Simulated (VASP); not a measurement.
# TlCl: band edges, masses and strain, part 2 of 8

Aim: the gap of TlCl, the masses at its band edges and their response to strain. The start is a computed cell from the Materials Project.

VASP 6.6.1, plane waves and PAW; the level of theory is named at each step.

So far, least gap on mesh and path (eV): step 3 (bands on a dense mesh) 2.14.

**4. Effective masses**

Level of this step: LDA; plane waves and PAW (Tl_d, Cl) (VASP).

Masses follow from the curvature at each edge; two step lengths test the parabola and the numerical noise.

Contents of INCAR:

```
SYSTEM = TlCl
PREC = Accurate
ENCUT = 400
EDIFF = 1E-08
NELM = 100
ISMEAR = 0
SIGMA = 0.02
LREAL = .FALSE.
ALGO = Normal
GGA = CA
NBANDS = 16
LORBIT = 11
LWAVE = .FALSE.
LCHARG = .FALSE.
KPAR = 4
```

Contents of POSCAR:

```
TlCl
1.0
    0.0000000000      3.2195510000      3.2195510000
    3.2195510000      0.0000000000      3.2195510000
    3.2195510000      3.2195510000      0.0000000000
Tl Cl
1 1
Direct
    0.0000000000      0.0000000000      0.0000000000
    0.5000000000      0.5000000000      0.5000000000
```

Contents of KPOINTS:

```
Automatic mesh
0
Gamma
8 8 8
0 0 0
```

Contents of KPOINTS_OPT:

```
points round the band edges
26
Reciprocal
  0.5000000000   0.0000000000   0.0000000000 1
  0.5000000000   0.0000000000   0.0000000000 1
  0.5000000000  -0.0040992596  -0.0040992596 1
  0.5000000000   0.0040992596   0.0040992596 1
  0.4959007404   0.0000000000  -0.0040992596 1
  0.5040992596   0.0000000000   0.0040992596 1
  0.4959007404  -0.0040992596   0.0000000000 1
  0.5040992596   0.0040992596   0.0000000000 1
  0.5000000000  -0.0153722237  -0.0153722237 1
  0.5000000000   0.0153722237   0.0153722237 1
  0.4846277763   0.0000000000  -0.0153722237 1
  0.5153722237   0.0000000000   0.0153722237 1
  0.4846277763  -0.0153722237   0.0000000000 1
  0.5153722237   0.0153722237   0.0000000000 1
  0.5000000000  -0.0040992596  -0.0040992596 1
  0.5000000000   0.0040992596   0.0040992596 1
  0.4959007404   0.0000000000  -0.0040992596 1
  0.5040992596   0.0000000000   0.0040992596 1
  0.4959007404  -0.0040992596   0.0000000000 1
  0.5040992596   0.0040992596   0.0000000000 1
  0.5000000000  -0.0153722237  -0.0153722237 1
  0.5000000000   0.0153722237   0.0153722237 1
  0.4846277763   0.0000000000  -0.0153722237 1
  0.5153722237   0.0000000000   0.0153722237 1
  0.4846277763  -0.0153722237   0.0000000000 1
  0.5153722237   0.0153722237   0.0000000000 1
```

The projector-augmented-wave data sets are Tl_d and Cl (LDA family, release 64).

Command:

```
$ mpirun -np 4 vasp_std
```

The program printed:

```text
[... set-up lines as in an earlier step ...]
 entering main loop
       N       E                     dE             d eps       ncg     rms          rms(c)
[... 11 cycles as in an earlier step ...]
DAV:  12    -0.689426593016E+01   -0.39567E-06   -0.82816E-06  1176   0.163E-02    0.945E-03
DAV:  13    -0.689426582827E+01    0.10188E-06   -0.16128E-06  1304   0.703E-03    0.294E-03
DAV:  14    -0.689426585668E+01   -0.28411E-07   -0.14729E-07  1160   0.232E-03    0.729E-04
DAV:  15    -0.689426584729E+01    0.93949E-08   -0.37466E-08  1112   0.107E-03
   1 F= -.68942658E+01 E0= -.68942658E+01  d E =-.138774E-15
 Start KPOINTS_OPT (optional k-point list driver)
k-point batch [1-26\26]
       N       E                     dE             ncg
DAV:   1    -0.709472285253E+03   -0.13068E+05      896
DAV:   2    -0.284115869040E+04   -0.21317E+04     1016
DAV:   3    -0.292577499019E+04   -0.84616E+02      936
DAV:   4    -0.292636562375E+04   -0.59063E+00     1200
DAV:   5    -0.292637281941E+04   -0.71957E-02     1000
DAV:   6    -0.292637298574E+04   -0.16634E-03     1184
DAV:   7    -0.292637299034E+04   -0.45917E-05     1104
DAV:   8    -0.292637299048E+04   -0.14415E-06     1200
DAV:   9    -0.292637299048E+04   -0.33560E-08      920
```

Run time: 10 s. Hardware: 4 MPI ranks of Intel Xeon 6975P-C (Granite Rapids), shared host; peak memory 0.65 GiB.

Parts of OUTCAR (step 4):

```text
The static configuration has the point symmetry O_h .

 Found     29 irreducible k-points:

   NELECT =      20.0000    total number of electrons

 E-fermi :   1.4427

 k-point     1 :       0.0000    0.0000    0.0000
  band No.  band energies     occupation
    ...
      6      -8.4111      2.00000
      7      -2.8002      2.00000
      8      -0.4937      2.00000
      9      -0.4937      2.00000
     10      -0.4937      2.00000
     11       8.0754      0.00000
     12       8.0754      0.00000
     13       8.0754      0.00000
     14      10.0627      0.00000
     15      10.0627      0.00000
    ...

 k-point     2 :       0.1250    0.0000    0.0000
  band No.  band energies     occupation
    ...
      6      -8.4130      2.00000
      7      -2.9976      2.00000
      8      -0.4705      2.00000
      9      -0.4705      2.00000
     10      -0.2211      2.00000
     11       6.8873      0.00000
     12       7.5799      0.00000
     13       7.5799      0.00000
     14       9.8203      0.00000
     15      10.3737      0.00000
    ...

  Total       -1.0690399     -1.0690399     -1.0690399     -0.0000000     -0.0000000      0.0000000
  in kB      -25.6618866    -25.6618866    -25.6618866     -0.0000000     -0.0000000      0.0000000
  external PRESSURE =     -25.6618866 kB  Pullay stress =       0.0000000 kB

 POSITION                                       TOTAL-FORCE (eV/Angst)
 -----------------------------------------------------------------------------------
      0.00000      0.00000      0.00000         0.000000      0.000000      0.000000
      3.21955      3.21955      3.21955        -0.000000     -0.000000     -0.000000
 -----------------------------------------------------------------------------------
    total drift:                                0.000000      0.000000      0.000000

  FREE ENERGIE OF THE ION-ELECTRON SYSTEM (eV)
  ---------------------------------------------------
  free  energy   TOTEN  =        -6.8942658473 eV

  energy  without entropy=       -6.8942658473  energy(sigma->0) =       -6.89426585

 total charge
# of ion       s       p       d       tot
------------------------------------------
    1        1.309   0.126   9.660  11.095
    2        1.599   3.460   0.000   5.059
--------------------------------------------------
tot          2.908   3.586   9.660  16.154

[... 8 parts as in an earlier step ...]

[... 5 further parts left out ...]
```

Numbers from this step:

* electronic steps: 15
* bands: 16
* irreducible k points: 29
* Fermi energy: 1.443 eV
* pressure: -2.566 GPa

Central differences; holes have negative curvature. Effective masses along the Cartesian axes:

| edge | band from the gap | direction | step (Å⁻¹) | mass (electron masses) |
| --- | --- | --- | --- | --- |
| VBM | -1 | x | 0.008 | -0.441 |
| VBM | -1 | y | 0.008 | -0.441 |
| VBM | -1 | z | 0.008 | -0.441 |
| VBM | -1 | x | 0.03 | -0.4451 |
| VBM | -1 | y | 0.03 | -0.4451 |
| VBM | -1 | z | 0.03 | -0.4451 |
| CBM | 1 | x | 0.008 | 0.3311 |
| CBM | 1 | y | 0.008 | 0.3311 |
| CBM | 1 | z | 0.008 | 0.3311 |
| CBM | 1 | x | 0.03 | 0.3335 |
| CBM | 1 | y | 0.03 | 0.3335 |
| CBM | 1 | z | 0.03 | 0.3335 |

The run ends at a pressure of -2.57 GPa.

**5. Bands with spin-orbit coupling**

This step: LDA, spin-orbit coupling; plane waves and PAW (Tl_d, Cl) (VASP 6.6.1).

Spin-orbit coupling can split and shift the band edges, more so for heavy elements, so the bands are solved again with spinors.

Contents of INCAR:

```
SYSTEM = TlCl
PREC = Accurate
ENCUT = 400
EDIFF = 1E-06
NELM = 100
ISMEAR = 0
SIGMA = 0.02
LREAL = .FALSE.
ALGO = Normal
GGA = CA
LNONCOLLINEAR = .TRUE.
MAGMOM = 0 0 0 0 0 0
NBANDS = 32
GGA_COMPAT = .FALSE.
LASPH = .TRUE.
LSORBIT = .TRUE.
LORBIT = 11
LWAVE = .FALSE.
LCHARG = .FALSE.
KPAR = 4
ISIF = 2
```

POSCAR is that of step 4.

KPOINTS is that of step 4.

Contents of KPOINTS_OPT:

```
Line mode
16
Line-mode
Reciprocal
  0.00000000   0.00000000   0.00000000 GAMMA
  0.50000000   0.00000000   0.50000000 X

  0.50000000   0.00000000   0.50000000 X
  0.50000000   0.25000000   0.75000000 W

  0.50000000   0.25000000   0.75000000 W
  0.37500000   0.37500000   0.75000000 K

  0.37500000   0.37500000   0.75000000 K
  0.00000000   0.00000000   0.00000000 GAMMA

  0.00000000   0.00000000   0.00000000 GAMMA
  0.50000000   0.50000000   0.50000000 L

  0.50000000   0.50000000   0.50000000 L
  0.62500000   0.25000000   0.62500000 U

  0.62500000   0.25000000   0.62500000 U
  0.50000000   0.25000000   0.75000000 W

  0.50000000   0.25000000   0.75000000 W
  0.50000000   0.50000000   0.50000000 L

  0.50000000   0.50000000   0.50000000 L
  0.37500000   0.37500000   0.75000000 K

  0.62500000   0.25000000   0.62500000 U
  0.50000000   0.00000000   0.50000000 X
```

Command:

```
$ mpirun -np 4 vasp_ncl
```

The program printed:

```text
[... set-up lines as in an earlier step ...]
 entering main loop
       N       E                     dE             d eps       ncg     rms          rms(c)
DAV:   1     0.957370182981E+02    0.95737E+02   -0.82855E+03  1944   0.879E+02
DAV:   2    -0.197743510824E+01   -0.97714E+02   -0.93853E+02  2176   0.221E+02
DAV:   3    -0.736338379900E+01   -0.53859E+01   -0.53592E+01  2240   0.449E+01
DAV:   4    -0.741658076804E+01   -0.53197E-01   -0.53185E-01  2216   0.522E+00
DAV:   5    -0.741749420822E+01   -0.91344E-03   -0.91342E-03  2240   0.693E-01    0.358E+00
DAV:   6    -0.710026656555E+01    0.31723E+00   -0.58226E-01  2120   0.424E+00    0.233E+00
DAV:   7    -0.708462594436E+01    0.15641E-01   -0.12062E-01  2200   0.156E+00    0.131E+00
DAV:   8    -0.708163964918E+01    0.29863E-02   -0.13807E-02  2168   0.764E-01    0.602E-01
DAV:   9    -0.708132658439E+01    0.31306E-03   -0.65340E-04  2216   0.189E-01    0.127E-01
DAV:  10    -0.708126477750E+01    0.61807E-04   -0.95735E-04  2136   0.161E-01    0.510E-02
DAV:  11    -0.708130946546E+01   -0.44688E-04   -0.17123E-04  2152   0.710E-02    0.128E-02
DAV:  12    -0.708130563708E+01    0.38284E-05   -0.26989E-05  2160   0.286E-02    0.842E-03
DAV:  13    -0.708130563831E+01   -0.12244E-08   -0.28174E-06  1984   0.963E-03
   1 F= -.70813056E+01 E0= -.70813056E+01  d E =-.126351E-17  mag=    -0.0000    -0.0000    -0.0000
 Start KPOINTS_OPT (optional k-point list driver)
k-point batch [1-29\160]
       N       E                     dE             ncg
DAV:   1    -0.525473309568E+03   -0.11340E+05     1944
DAV:   2    -0.331242907236E+04   -0.27870E+04     2296
DAV:   3    -0.345700338359E+04   -0.14457E+03     2280
DAV:   4    -0.345836925790E+04   -0.13659E+01     2240
DAV:   5    -0.345839325532E+04   -0.23997E-01     2296
DAV:   6    -0.345839387737E+04   -0.62205E-03     2280
DAV:   7    -0.345839389715E+04   -0.19777E-04     2288
DAV:   8    -0.345839389782E+04   -0.66655E-06     1872
[...]
k-point batch [146-160\160]
       N       E                     dE             ncg
DAV:   1     0.667020429835E+04   -0.84860E+04     1008
DAV:   2     0.525804870323E+04   -0.14122E+04     1176
DAV:   3     0.518768262154E+04   -0.70366E+02     1136
DAV:   4     0.518706519458E+04   -0.61743E+00     1184
DAV:   5     0.518705352265E+04   -0.11672E-01     1184
DAV:   6     0.518705320809E+04   -0.31456E-03     1200
DAV:   7     0.518705319803E+04   -0.10061E-04     1184
DAV:   8     0.518705319768E+04   -0.34978E-06     1040
```

Elapsed: 95 s, on 4 MPI ranks; peak memory 1.2 GiB.

OUTCAR, selected parts (step 5):

```text
   k-points           NKPTS =     29   k-points in BZ     NKDIM =     29   number of bands    NBANDS=     32

   NELECT =      20.0000    total number of electrons

 E-fermi :   1.4373

 k-point     1 :       0.0000    0.0000    0.0000
  band No.  band energies     occupation
    ...
     16      -0.6348      1.00000
     17      -0.4628      1.00000
     18      -0.4628      1.00000
     19      -0.4628      1.00000
     20      -0.4628      1.00000
     21       6.6942      0.00000
     22       6.6942      0.00000
     23       8.6742      0.00000
     24       8.6742      0.00000
     25       8.6742      0.00000
    ...

  Total       -1.1252132     -1.1252132     -1.1252132     -0.0000000      0.0000000     -0.0000000
  in kB      -27.0103051    -27.0103051    -27.0103051     -0.0000000      0.0000000     -0.0000000
  external PRESSURE =     -27.0103051 kB  Pullay stress =       0.0000000 kB

 POSITION                                       TOTAL-FORCE (eV/Angst)
 -----------------------------------------------------------------------------------
      0.00000      0.00000      0.00000        -0.000000     -0.000000     -0.000000
      3.21955      3.21955      3.21955         0.000000      0.000000      0.000000
 -----------------------------------------------------------------------------------
    total drift:                                0.000000      0.000000      0.000000

  FREE ENERGIE OF THE ION-ELECTRON SYSTEM (eV)
  ---------------------------------------------------
  free  energy   TOTEN  =        -7.0813056383 eV

  energy  without entropy=       -7.0813056383  energy(sigma->0) =       -7.08130564

 Spin-Orbit-Coupling matrix elements
 Ion:    1  E_soc:     -0.3745572
 Ion:    2  E_soc:     -0.0048455

 magnetization (x)
# of ion       s       p       d       tot
------------------------------------------
    1        0.000  -0.000   0.000   0.000
    2        0.000  -0.000   0.000  -0.000
--------------------------------------------------
tot          0.000  -0.000   0.000   0.000

 magnetization (y)
# of ion       s       p       d       tot
------------------------------------------
    1       -0.000  -0.000  -0.000  -0.000
    2        0.000   0.000   0.000   0.000
--------------------------------------------------
tot         -0.000  -0.000  -0.000  -0.000

 magnetization (z)
# of ion       s       p       d       tot
------------------------------------------
    1        0.000  -0.000   0.000   0.000
    2       -0.000   0.000   0.000   0.000
--------------------------------------------------
tot          0.000   0.000   0.000   0.000

[... 7 parts as in an earlier step ...]

[... 9 further parts left out ...]
```

LASPH is switched on together with spin-orbit coupling, so the change from the scalar run holds both. VASP adds spin-orbit coupling inside the spheres on scalar-relativistic partial waves, which describe the 6p1/2 states imperfectly, so such gaps can be off by a tenth of an eV or more.

Numbers from this step:

```
electronic steps                  : 13
bands                             : 32
free energy (TOTEN)               : -7.081 eV
Fermi energy                      : 1.437 eV
pressure                          : -2.701 GPa
least gap on mesh and path        : 1.988 eV
least direct gap on mesh and path : 1.988 eV
```

The spin moment in the PAW sphere vanishes on all atoms.

On-site spin-orbit energy by atom:

| atom | on-site spin-orbit energy (eV) |
| --- | --- |
| Tl1 | -0.375 |
| Cl2 | -0.005 |

The electronic bands at the labelled points (eV, zero at the valence-band top; v1 is the highest filled band, c1 the lowest empty one):

| point | v4 | v3 | v2 | v1 | c1 | c2 | c3 | c4 |
| --- | --- | --- | --- | --- | --- | --- | --- | --- |
| Γ | -1.79 | -1.79 | -1.79 | -1.79 | 5.37 | 5.37 | 7.35 | 7.35 |
| 0.53 of the way | -2.03 | -2.03 | -1.16 | -1.16 | 3.56 | 3.56 | 5.60 | 5.60 |
| X | -2.40 | -2.40 | -2.25 | -2.25 | 4.52 | 4.52 | 5.72 | 5.72 |
| 0.47 of the way | -2.43 | -2.43 | -1.66 | -1.66 | 4.31 | 4.31 | 5.20 | 5.20 |
| W | -2.71 | -2.71 | -0.93 | -0.93 | 3.79 | 3.79 | 4.89 | 4.89 |
| 0.53 of the way | -2.38 | -2.38 | -1.13 | -1.13 | 3.82 | 3.82 | 4.82 | 4.82 |
| K | -2.08 | -2.08 | -1.37 | -1.37 | 3.84 | 3.84 | 4.79 | 4.79 |
| 0.47 of the way | -1.65 | -1.65 | -0.59 | -0.59 | 3.06 | 3.06 | 4.77 | 4.77 |
| Γ | -1.79 | -1.79 | -1.79 | -1.79 | 5.37 | 5.37 | 7.35 | 7.35 |
| 0.47 of the way | -1.72 | -1.72 | -1.05 | -1.05 | 3.79 | 3.79 | 5.23 | 5.23 |
| L | -1.64 | -1.64 | 0.00 | 0.00 | 1.99 | 1.99 | 4.16 | 4.16 |
| 0.47 of the way | -1.80 | -1.80 | -0.51 | -0.51 | 2.65 | 2.65 | 4.43 | 4.43 |
| U | -2.08 | -2.08 | -1.37 | -1.37 | 3.84 | 3.84 | 4.79 | 4.79 |
| 0.53 of the way | -2.43 | -2.43 | -1.09 | -1.09 | 3.81 | 3.81 | 4.83 | 4.83 |
| W | -2.71 | -2.71 | -0.93 | -0.93 | 3.79 | 3.79 | 4.89 | 4.89 |
| 0.53 of the way | -1.94 | -1.94 | -0.59 | -0.59 | 2.80 | 2.80 | 4.49 | 4.49 |
| L | -1.64 | -1.64 | 0.00 | 0.00 | 1.99 | 1.99 | 4.16 | 4.16 |
| 0.47 of the way | -1.80 | -1.80 | -0.51 | -0.51 | 2.65 | 2.65 | 4.43 | 4.43 |
| K | -2.08 | -2.08 | -1.37 | -1.37 | 3.84 | 3.84 | 4.79 | 4.79 |
| jump to U | -2.08 | -2.08 | -1.37 | -1.37 | 3.84 | 3.84 | 4.79 | 4.79 |
| 0.47 of the way | -2.26 | -2.26 | -1.94 | -1.94 | 4.38 | 4.38 | 5.20 | 5.20 |
| X | -2.40 | -2.40 | -2.25 | -2.25 | 4.52 | 4.52 | 5.72 | 5.72 |

Of the projections kept (Tl, Cl), the largest for each band there; the rest of the weight can lie on other orbitals:

| point | v4 | v3 | v2 | v1 | c1 | c2 | c3 | c4 |
| --- | --- | --- | --- | --- | --- | --- | --- | --- |
| Γ | Cl 0.98 | Cl 0.98 | Cl 0.98 | Cl 0.98 | Tl 0.90 | Tl 0.90 | Tl 0.92 | Tl 0.92 |
| X | Cl 0.94 | Cl 0.94 | Cl 0.95 | Cl 0.95 | Cl 0.53 | Cl 0.53 | Tl 0.63 | Tl 0.63 |
| W | Cl 0.92 | Cl 0.92 | Cl 0.74 | Cl 0.74 | Tl 0.76 | Tl 0.76 | Tl 0.59 | Tl 0.59 |
| K | Cl 0.94 | Cl 0.94 | Cl 0.66 | Cl 0.66 | Tl 0.63 | Tl 0.63 | Cl 0.52 | Cl 0.52 |
| Γ | Cl 0.98 | Cl 0.98 | Cl 0.98 | Cl 0.98 | Tl 0.90 | Tl 0.90 | Tl 0.92 | Tl 0.92 |
| L | Cl 0.97 | Cl 0.97 | Cl 0.63 | Cl 0.63 | Tl 0.84 | Tl 0.84 | Tl 0.99 | Tl 0.99 |

[end of part 2 of 8]

[Lines on the potential files, build, host, timing and source positions are cut from VASP's logs without a mark.]

[Logs are printed without paths, hosts, clocks, repeated set-up lines and the standing remarks that a program may print on its own settings, such as how far it seeks lower states.]

[Hosts, paths, dates, database ids (printed as entryN), source tags and the programs' standing remarks are cut or masked in the printed files.]

[In band tables of VASP the shares of atoms and orbitals are scaled to a sum of 1 inside the atoms' spheres.]
